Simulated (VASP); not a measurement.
# Sc3TlB (Pm-3m) in VASP: further runs

The runs below take Sc3TlB through single point, with r2SCAN.

Program: VASP 6.6.1. These are calculated values, not measurements. Logs are shortened: lines on timing, memory, paths and dates and some standing lists are left out, and cuts for length are marked.

**1. The cell of the first run**

Symmetry: Pm-3m, No. 221, cubic system. Conventional cell: a = 4.581 Å, b = 4.581 Å, c = 4.581 Å, α = 90.00°, β = 90.00°, γ = 90.00°. Sc (site symmetry 4/mmm) has 2 B at 2.29 Å within 3.0 Å. Within 4.3 Å of Tl (site symmetry m-3m) lie 12 Sc at 3.24 Å and 8 B at 3.97 Å. Within 3.0 Å of B (site symmetry m-3m) lie 6 Sc at 2.29 Å.

**2. Single point, r2SCAN**

Input file POSCAR:

```
Sc3TlB
1.0
    4.5814961300      0.0000000000      0.0000000000
    0.0000000000      4.5814961300      0.0000000000
    0.0000000000      0.0000000000      4.5814961300
Sc Tl B
3 1 1
Direct
    0.0000000000      0.5000000000      0.5000000000
    0.5000000000      0.0000000000      0.5000000000
    0.5000000000      0.5000000000      0.0000000000
    0.0000000000      0.0000000000      0.0000000000
    0.5000000000      0.5000000000      0.5000000000
```

Input file INCAR.step1:

```
PREC = Accurate
ENCUT = 520
ISMEAR = -1
SIGMA = 0.1
LREAL = False
LASPH = True
NELM = 80
NBANDS = 32
GGA = PE
ALGO = Normal
EDIFF = 1E-4
LWAVE = True
LCHARG = False
```

Input file INCAR.step2:

```
PREC = Accurate
ENCUT = 520
EDIFF = 1E-6
ISMEAR = -1
SIGMA = 0.1
LREAL = False
LASPH = True
NELM = 80
ALGO = Normal
ISIF = 2
LWAVE = False
LCHARG = True
METAGGA = R2SCAN
LMIXTAU = True
LELF = True
LVHAR = True
NBANDS = 32
ISTART = 1
```

Input file KPOINTS:

```
regular mesh
0
Gamma
  7 7 7
```

Potentials or basis: VASP PAW PBE potentials, release 64 (Sc_sv, Tl_d, B).

On the command line:

```bash
$ cat potpaw_PBE.64/Sc_sv/POTCAR potpaw_PBE.64/Tl_d/POTCAR potpaw_PBE.64/B/POTCAR > POTCAR
$ cp INCAR.step1 INCAR
$ mpirun -np 1 vasp_std > vasp.out
$ cp INCAR.step2 INCAR
$ mpirun -np 1 vasp_std > vasp.out
```

OUTCAR:

```text
PREC = Accurate
   ENCUT = 520
   EDIFF = 1E-6
   ISMEAR = -1
   LREAL = False
   LASPH = True
   NELM = 80
   ISIF = 2
   METAGGA = R2SCAN
   ISTART = 1

 ion  position               nearest neighbor table
   1  0.000  0.500  0.500-   5 2.29   5 2.29   4 3.24   2 3.24   3 3.24   4 3.24   2 3.24   4 3.24
                             4 3.24   2 3.24   3 3.24   3 3.24   3 3.24   2 3.24
   2  0.500  0.000  0.500-   5 2.29   5 2.29   4 3.24   1 3.24   3 3.24   4 3.24   1 3.24   3 3.24
                             3 3.24   3 3.24   1 3.24   4 3.24   4 3.24   1 3.24
   3  0.500  0.500  0.000-   5 2.29   5 2.29   4 3.24   1 3.24   1 3.24   2 3.24   2 3.24   2 3.24
                             4 3.24   2 3.24   1 3.24   4 3.24   1 3.24   4 3.24
   4  0.000  0.000  0.000-   1 3.24   2 3.24   3 3.24   1 3.24   2 3.24   1 3.24   3 3.24   1 3.24
                             2 3.24   3 3.24   2 3.24   3 3.24
   5  0.500  0.500  0.500-   1 2.29   2 2.29   3 2.29   3 2.29   2 2.29   1 2.29

  LATTYP: Found a simple cubic cell.
 ALAT       =     4.5814961300

  Lattice vectors:

 A1 = (   4.5814961300,   0.0000000000,   0.0000000000)
 A2 = (   0.0000000000,   4.5814961300,   0.0000000000)
 A3 = (   0.0000000000,   0.0000000000,   4.5814961300)

Analysis of symmetry for initial positions (statically):
=====================================================================
 Subroutine PRICEL returns:
 Original cell was already a primitive cell.

 Routine SETGRP: Setting up the symmetry group for a
 simple cubic supercell.

 Subroutine GETGRP returns: Found 48 space group operations
 (whereof 48 operations were pure point group operations)
 out of a pool of 48 trial point group operations.

The static configuration has the point symmetry O_h .

Analysis of symmetry for dynamics (positions and initial velocities):
=====================================================================
 Subroutine PRICEL returns:
 Original cell was already a primitive cell.

 Routine SETGRP: Setting up the symmetry group for a
 simple cubic supercell.

 Subroutine GETGRP returns: Found 48 space group operations
 (whereof 48 operations were pure point group operations)
 out of a pool of 48 trial point group operations.

The dynamic configuration has the point symmetry O_h .

 Subroutine INISYM returns: Found 48 space group operations
 (whereof 48 operations are pure point group operations),
 and found     1 'primitive' translations

----------------------------------------------------------------------------------------

                                     Primitive cell

  volume of cell :      96.1661

  direct lattice vectors                    reciprocal lattice vectors
     4.581496130  0.000000000  0.000000000     0.218269310  0.000000000  0.000000000
     0.000000000  4.581496130  0.000000000     0.000000000  0.218269310  0.000000000
     0.000000000  0.000000000  4.581496130     0.000000000  0.000000000  0.218269310

  length of vectors
     4.581496130  4.581496130  4.581496130     0.218269310  0.218269310  0.218269310

  position of ions in fractional coordinates (direct lattice)
     0.000000000  0.500000000  0.500000000
     0.500000000  0.000000000  0.500000000
     0.500000000  0.500000000  0.000000000
     0.000000000  0.000000000  0.000000000
     0.500000000  0.500000000  0.500000000

  ion indices of the primitive-cell ions
   primitive index   ion index
                 1           1
                 2           2
                 3           3
                 4           4
                 5           5

----------------------------------------------------------------------------------------

 KPOINTS: regular mesh

Automatic generation of k-mesh.
 Grid dimensions read from file:
 generate k-points for:    7    7    7

 Generating k-lattice:

  Cartesian coordinates                     Fractional coordinates (reciprocal lattice)
     0.031181330  0.000000000  0.000000000     0.142857143  0.000000000  0.000000000
     0.000000000  0.031181330  0.000000000     0.000000000  0.142857143  0.000000000
     0.000000000  0.000000000  0.031181330     0.000000000  0.000000000  0.142857143

  Length of vectors
     0.031181330  0.031181330  0.031181330

  Shift w.r.t. Gamma in fractional coordinates (k-lattice)
     0.000000000  0.000000000  0.000000000

 Subroutine IBZKPT returns following result:
 ===========================================

 Found     20 irreducible k-points:

 Following reciprocal coordinates:
            Coordinates               Weight
  0.000000  0.000000  0.000000      1.000000
  0.142857  0.000000  0.000000      6.000000
  0.285714  0.000000  0.000000      6.000000
  0.428571  0.000000  0.000000      6.000000
  0.142857  0.142857  0.000000     12.000000
  0.285714  0.142857  0.000000     24.000000
[... 12 lines left out ...]
  0.428571  0.428571  0.285714     24.000000
  0.428571  0.428571  0.428571      8.000000
   k-points           NKPTS =     20   k-points in BZ     NKDIM =     20   number of bands    NBANDS=     32
   number of dos      NEDOS =    301   number of ions     NIONS =      5
   total plane-waves  NPLWV =  46656
   dimension x,y,z NGX =    36 NGY =   36 NGZ =   36
   dimension x,y,z NGXF=    72 NGYF=   72 NGZF=   72
   ions per type =               3   1   1
   NGX,Y,Z   is equivalent  to a cutoff of  13.06, 13.06, 13.06 a.u.
   NGXF,Y,Z  is equivalent  to a cutoff of  26.13, 26.13, 26.13 a.u.
 SYSTEM =  unknown system
   PREC   = accura    normal or accurate (medium, high low for compatibility)
   ISTART =      1    job   : 0-new  1-cont  2-samecut
   ICHARG =      0    charge: 1-file 2-atom 10-const
   ISPIN  =      1    spin polarized calculation?
   LNONCOLLINEAR =      F non collinear calculations
   LSORBIT =      F    spin-orbit coupling
   LASPH  =      T    aspherical Exc in radial PAW
   ENCUT  =  520.0 eV  38.22 Ry    6.18 a.u.   8.52  8.52  8.52*2*pi/ulx,y,z
   NELM   =     80;   NELMIN=  2; NELMDL=  0     # of ELM steps
   EDIFF  = 0.1E-05   stopping-criterion for ELM
   LREAL  =      F    real-space projection
   EDIFFG = 0.1E-04   stopping-criterion for IOM
   NSW    =      0    number of steps for IOM
   IBRION =     -1    ionic relax: 0-MD 1-quasi-New 2-CG
   NFREE  =      0    steps in history (QN), initial steepest desc. (CG)
   ISIF   =      2    stress and relaxation
   ISYM   =      2    0-nonsym 1-usesym 2-fastsym
   POTIM  = 0.5000    time-step for ionic-motion
   TEBEG  =    0.0;   TEEND  =   0.0 temperature during run
   PSTRESS=    0.0 pullay stress
   NELECT =      49.0000    total number of electrons
   NUPDOWN=      -1.0000    fix difference up-down
   EMIN   =  10.00;   EMAX   =-10.00  energy-range for DOS
   EFERMI =   0.00;   METHOD = LEGACY
   ISMEAR =    -1;   SIGMA  =   0.10  broadening in eV -4-tet -1-fermi 0-gaus
   EFERMI_NEDOS =   21; number of points for ismear=-14 and -15
   IALGO  =     38    algorithm
   IMIX   =      4    mixing-type and parameters
     AMIX     =   0.40;   BMIX     =  1.00
     AMIX_MAG =   1.60;   BMIX_MAG =  1.00
  volume/ion in A,a.u.               =      19.23       129.79
  Fermi-wavevector in a.u.,A,eV,Ry     =   1.307574  2.470956 23.262550  1.709749
  Thomas-Fermi vector in A             =   2.438299
   LORBIT       =      0    0 simple, 1 ext, 2 COOP (PROOUT), +10 PAW based schemes
   METAGGA = R2SCAN    functional components
   LHFCALC =     F    Hartree Fock is set to
   AEXX    =    0.0000 exact exchange contribution
   IVDW    =     0    specifies the selected vdW correction
   LEPSILON=     F    determine dielectric tensor
   LRPA    =     F    only Hartree local field effects (RPA)
 non-spin polarized calculation
  energy-cutoff  :      520.00
  volume of cell :       96.17
 maximum number of plane-waves:      2602
 NGX is ok and might be reduce to    36
   NGX = 17   NGY = 17   NGZ = 17

 number of electron      49.0000014 magnetization

 Free energy of the ion-electron system (eV)
  ---------------------------------------------------
  ext. energy  EPLUGINS =         0.00000000
  ---------------------------------------------------
  free energy    TOTEN  =       -96.79578868 eV

  energy without entropy =      -96.67744361  energy(sigma->0) =      -96.73661615

 E-fermi :   5.0079     XC(G=0): -11.4285

 val. band max:        4.9852627160   @ k =   0.2857   0.2857   0.0000
 cond. band min:       5.0599586593   @ k =   0.1429   0.1429   0.0000
 fundamental gap:      0.0746959433
 Fermi energy:         5.0078738426

 k-point     1 :       0.0000    0.0000    0.0000
  band No.  band energies     occupation
      1     -45.9383      2.00000
      2     -45.8666      2.00000
      3     -45.8666      2.00000
      4     -23.7609      2.00000
      5     -23.7609      2.00000
      6     -23.7609      2.00000
[... 24 lines left out ...]
     31       8.6845      0.00000
     32       8.6845      0.00000

 k-point     2 :       0.1429    0.0000    0.0000
  band No.  band energies     occupation
      1     -45.9352      2.00000
      2     -45.8698      2.00000
      3     -45.8666      2.00000
      4     -23.7526      2.00000
      5     -23.7526      2.00000
      6     -23.7501      2.00000
[... 24 lines left out ...]
     31       8.1456      0.00000
     32       8.8130      0.00000

 k-point     3 :       0.2857    0.0000    0.0000
  band No.  band energies     occupation
      1     -45.9267      2.00000
      2     -45.8783      2.00000
      3     -45.8665      2.00000
      4     -23.7311      2.00000
      5     -23.7311      2.00000
      6     -23.7220      2.00000
[... 24 lines left out ...]
     31       8.0421      0.00000
     32       8.7625      0.00000

 k-point     4 :       0.4286    0.0000    0.0000
  band No.  band energies     occupation
      1     -45.9165      2.00000
      2     -45.8885      2.00000
      3     -45.8665      2.00000
      4     -23.7077      2.00000
      5     -23.7077      2.00000
      6     -23.6936      2.00000
[... 24 lines left out ...]
     31       8.0780      0.00000
     32       8.4087      0.00000

 k-point     5 :       0.1429    0.1429    0.0000
  band No.  band energies     occupation
      1     -45.9322      2.00000
      2     -45.8711      2.00000
      3     -45.8682      2.00000
      4     -23.7586      2.00000
      5     -23.7444      2.00000
      6     -23.7287      2.00000
[... 444 lines left out ...]
     31       8.0243      0.00000
     32       8.4448      0.00000

 k-point    18 :       0.4286    0.2857    0.2857
  band No.  band energies     occupation
      1     -45.9016      2.00000
      2     -45.8884      2.00000
      3     -45.8810      2.00000
      4     -23.7696      2.00000
      5     -23.7476      2.00000
      6     -23.7464      2.00000
[... 24 lines left out ...]
     31       7.9191      0.00000
     32       8.5306      0.00000

 k-point    19 :       0.4286    0.4286    0.2857
  band No.  band energies     occupation
      1     -45.8956      2.00000
      2     -45.8891      2.00000
      3     -45.8862      2.00000
      4     -23.7794      2.00000
      5     -23.7616      2.00000
      6     -23.7521      2.00000
[... 24 lines left out ...]
     31       7.5981      0.00000
     32       8.5555      0.00000

 k-point    20 :       0.4286    0.4286    0.4286
  band No.  band energies     occupation
      1     -45.8926      2.00000
      2     -45.8891      2.00000
      3     -45.8891      2.00000
      4     -23.7835      2.00000
      5     -23.7761      2.00000
      6     -23.7761      2.00000
[... 24 lines left out ...]
     31       7.3784      0.00000
     32       8.5996      0.00000

------------------------ aborting loop because EDIFF is reached ----------------------------------------

  FORCE on cell =-STRESS in cart. coord.  units (eV):
  Direction    XX          YY          ZZ          XY          YZ          ZX
  --------------------------------------------------------------------------------------
  -------------------------------------------------------------------------------------
  Total        3.5689628      3.5689628      3.5689628      0.0000000      0.0000000     -0.0000000
  in kB       59.4607841     59.4607841     59.4607841      0.0000000      0.0000000     -0.0000000
  external PRESSURE =      59.4607841 kB  Pullay stress =       0.0000000 kB

 VOLUME and BASIS-vectors are now :
 -----------------------------------------------------------------------------
  energy-cutoff  :      520.00
  volume of cell :       96.17
      direct lattice vectors                 reciprocal lattice vectors
     4.581496130  0.000000000  0.000000000     0.218269310  0.000000000  0.000000000
     0.000000000  4.581496130  0.000000000     0.000000000  0.218269310  0.000000000
     0.000000000  0.000000000  4.581496130     0.000000000  0.000000000  0.218269310

 POSITION                                       TOTAL-FORCE (eV/Angst)
 -----------------------------------------------------------------------------------
      0.00000      2.29075      2.29075         0.000000      0.000000      0.000000
      2.29075      0.00000      2.29075         0.000000      0.000000      0.000000
      2.29075      2.29075      0.00000         0.000000      0.000000      0.000000
      0.00000      0.00000      0.00000         0.000000      0.000000      0.000000
      2.29075      2.29075      2.29075         0.000000      0.000000      0.000000
 -----------------------------------------------------------------------------------
    total drift:                                0.000000      0.000000      0.000000

  FREE ENERGIE OF THE ION-ELECTRON SYSTEM (eV)
  ---------------------------------------------------
  free  energy   TOTEN  =       -96.7957886837 eV

  energy  without entropy=      -96.6774436097  energy(sigma->0) =      -96.73661615
```

Run time: 94 s. Hardware: 1 thread of Intel Xeon 6975P-C (Granite Rapids), shared host; peak memory 0.24 GiB.

Results:

| Item | Value |
| --- | --- |
| Free energy | -96.7958 eV |
| Pressure | 5.9 GPa |
| Band gap on the k mesh | zero (an odd number of electrons rules out a gap without spin polarisation) |

Caveat: the cell stands under pressure; the PAW data sets were made with another functional, which shifts forces and pressure a little; spin-orbit coupling is left out, which moves the levels of the heavy elements.

**3. Single point, r2SCAN**

This run uses another cell than the first one, of 19.64 Å³/atom.

Edit POSCAR of step 2 so:

```diff
@@ -2,5 +2,5 @@
 1.0
-    4.5814961300      0.0000000000      0.0000000000
-    0.0000000000      4.5814961300      0.0000000000
-    0.0000000000      0.0000000000      4.5814961300
+    4.6137612500      0.0000000000      0.0000000000
+    0.0000000000      4.6137612500      0.0000000000
+    0.0000000000      0.0000000000      4.6137612500
 Sc Tl B
```

Input file INCAR.step1:

```
SYSTEM = Sc3TlB
  PREC = Accurate
  ENCUT = 520
  ISMEAR = -1
  SIGMA = 0.1
  LREAL = .FALSE.
  LASPH = .TRUE.
  NELM = 80
  NBANDS = 32
  GGA = PE
  ALGO = Normal
  EDIFF = 1E-4
  LWAVE = .TRUE.
  LCHARG = .FALSE.
```

Input file INCAR.step2:

```
SYSTEM = Sc3TlB
  PREC = Accurate
  ENCUT = 520
  EDIFF = 1E-7
  ISMEAR = -1
  SIGMA = 0.1
  LREAL = .FALSE.
  LASPH = .TRUE.
  NELM = 80
  ALGO = Normal
  ISIF = 2
  LWAVE = .FALSE.
  LCHARG = .FALSE.
  METAGGA = R2SCAN
  LMIXTAU = .TRUE.
  NBANDS = 32
  ISTART = 1
```

Input file KPOINTS:

```
regular mesh
0
G
  7 7 7
  0 0 0
```

Potentials or basis: VASP PAW PBE potentials, release 64 (Sc_sv, Tl_d, B).

On the command line:

```bash
$ cat potpaw_PBE.64/Sc_sv/POTCAR potpaw_PBE.64/Tl_d/POTCAR potpaw_PBE.64/B/POTCAR > POTCAR
$ cp INCAR.step1 INCAR
$ mpirun -np 1 vasp_std > vasp.out
$ cp INCAR.step2 INCAR
$ mpirun -np 1 vasp_std > vasp.out
```

OUTCAR:

```text
SYSTEM = Sc3TlB
   PREC = Accurate
   ENCUT = 520
   EDIFF = 1E-7
   ISMEAR = -1
   LREAL = .FALSE.
   LASPH = .TRUE.
   NELM = 80
   ISIF = 2
   METAGGA = R2SCAN
   ISTART = 1

 ion  position               nearest neighbor table
   1  0.000  0.500  0.500-   5 2.31   5 2.31   4 3.26   2 3.26   3 3.26   4 3.26   2 3.26   4 3.26
                             4 3.26   2 3.26   3 3.26   3 3.26   3 3.26   2 3.26
   2  0.500  0.000  0.500-   5 2.31   5 2.31   4 3.26   1 3.26   3 3.26   4 3.26   1 3.26   3 3.26
[... 903 lines left out ...]
  -------------------------------------------------------------------------------------
  Total        2.3565062      2.3565062      2.3565062      0.0000000      0.0000000     -0.0000000
  in kB       38.4426948     38.4426948     38.4426948      0.0000000      0.0000000     -0.0000000
  external PRESSURE =      38.4426948 kB  Pullay stress =       0.0000000 kB

 VOLUME and BASIS-vectors are now :
 -----------------------------------------------------------------------------
  energy-cutoff  :      520.00
  volume of cell :       98.21
      direct lattice vectors                 reciprocal lattice vectors
     4.613761250  0.000000000  0.000000000     0.216742901  0.000000000  0.000000000
     0.000000000  4.613761250  0.000000000     0.000000000  0.216742901  0.000000000
     0.000000000  0.000000000  4.613761250     0.000000000  0.000000000  0.216742901

 POSITION                                       TOTAL-FORCE (eV/Angst)
 -----------------------------------------------------------------------------------
      0.00000      2.30688      2.30688         0.000000      0.000000      0.000000
      2.30688      0.00000      2.30688         0.000000      0.000000      0.000000
      2.30688      2.30688      0.00000         0.000000      0.000000      0.000000
      0.00000      0.00000      0.00000         0.000000      0.000000      0.000000
      2.30688      2.30688      2.30688         0.000000      0.000000      0.000000
 -----------------------------------------------------------------------------------
    total drift:                                0.000000      0.000000      0.000000

  FREE ENERGIE OF THE ION-ELECTRON SYSTEM (eV)
  ---------------------------------------------------
  free  energy   TOTEN  =       -96.8591895565 eV

  energy  without entropy=      -96.7403496160  energy(sigma->0) =      -96.79976959
```

Wall time 1.8 min (1 thread of Intel Xeon 6975P-C (Granite Rapids), shared host); peak memory 0.24 GiB.

Results:

- Free energy: -96.8592 eV
- Pressure: 3.8 GPa
- Band gap on the k mesh: zero (an odd number of electrons rules out a gap without spin polarisation)

Levels at points of the mesh, in eV from the Fermi level:
| k point | band 21 | band 22 | band 23 | band 24 | band 25 | band 26 | band 27 | band 28 | band 29 | band 30 |
| --- | --- | --- | --- | --- | --- | --- | --- | --- | --- | --- |
| (0.00, 0.00, 0.00) | -0.25 | -0.25 | 0.33 | 0.33 | 0.52 | 0.52 | 0.52 | 3.15 | 3.15 | 3.15 |

Caveat: the cell stands under pressure; the PAW data sets were made with another functional, which shifts forces and pressure a little; spin-orbit coupling is left out, which moves the levels of the heavy elements.

[end of part 1 of 2]

The gap in the log of VASP goes by the Fermi energy; the results here count the filled bands.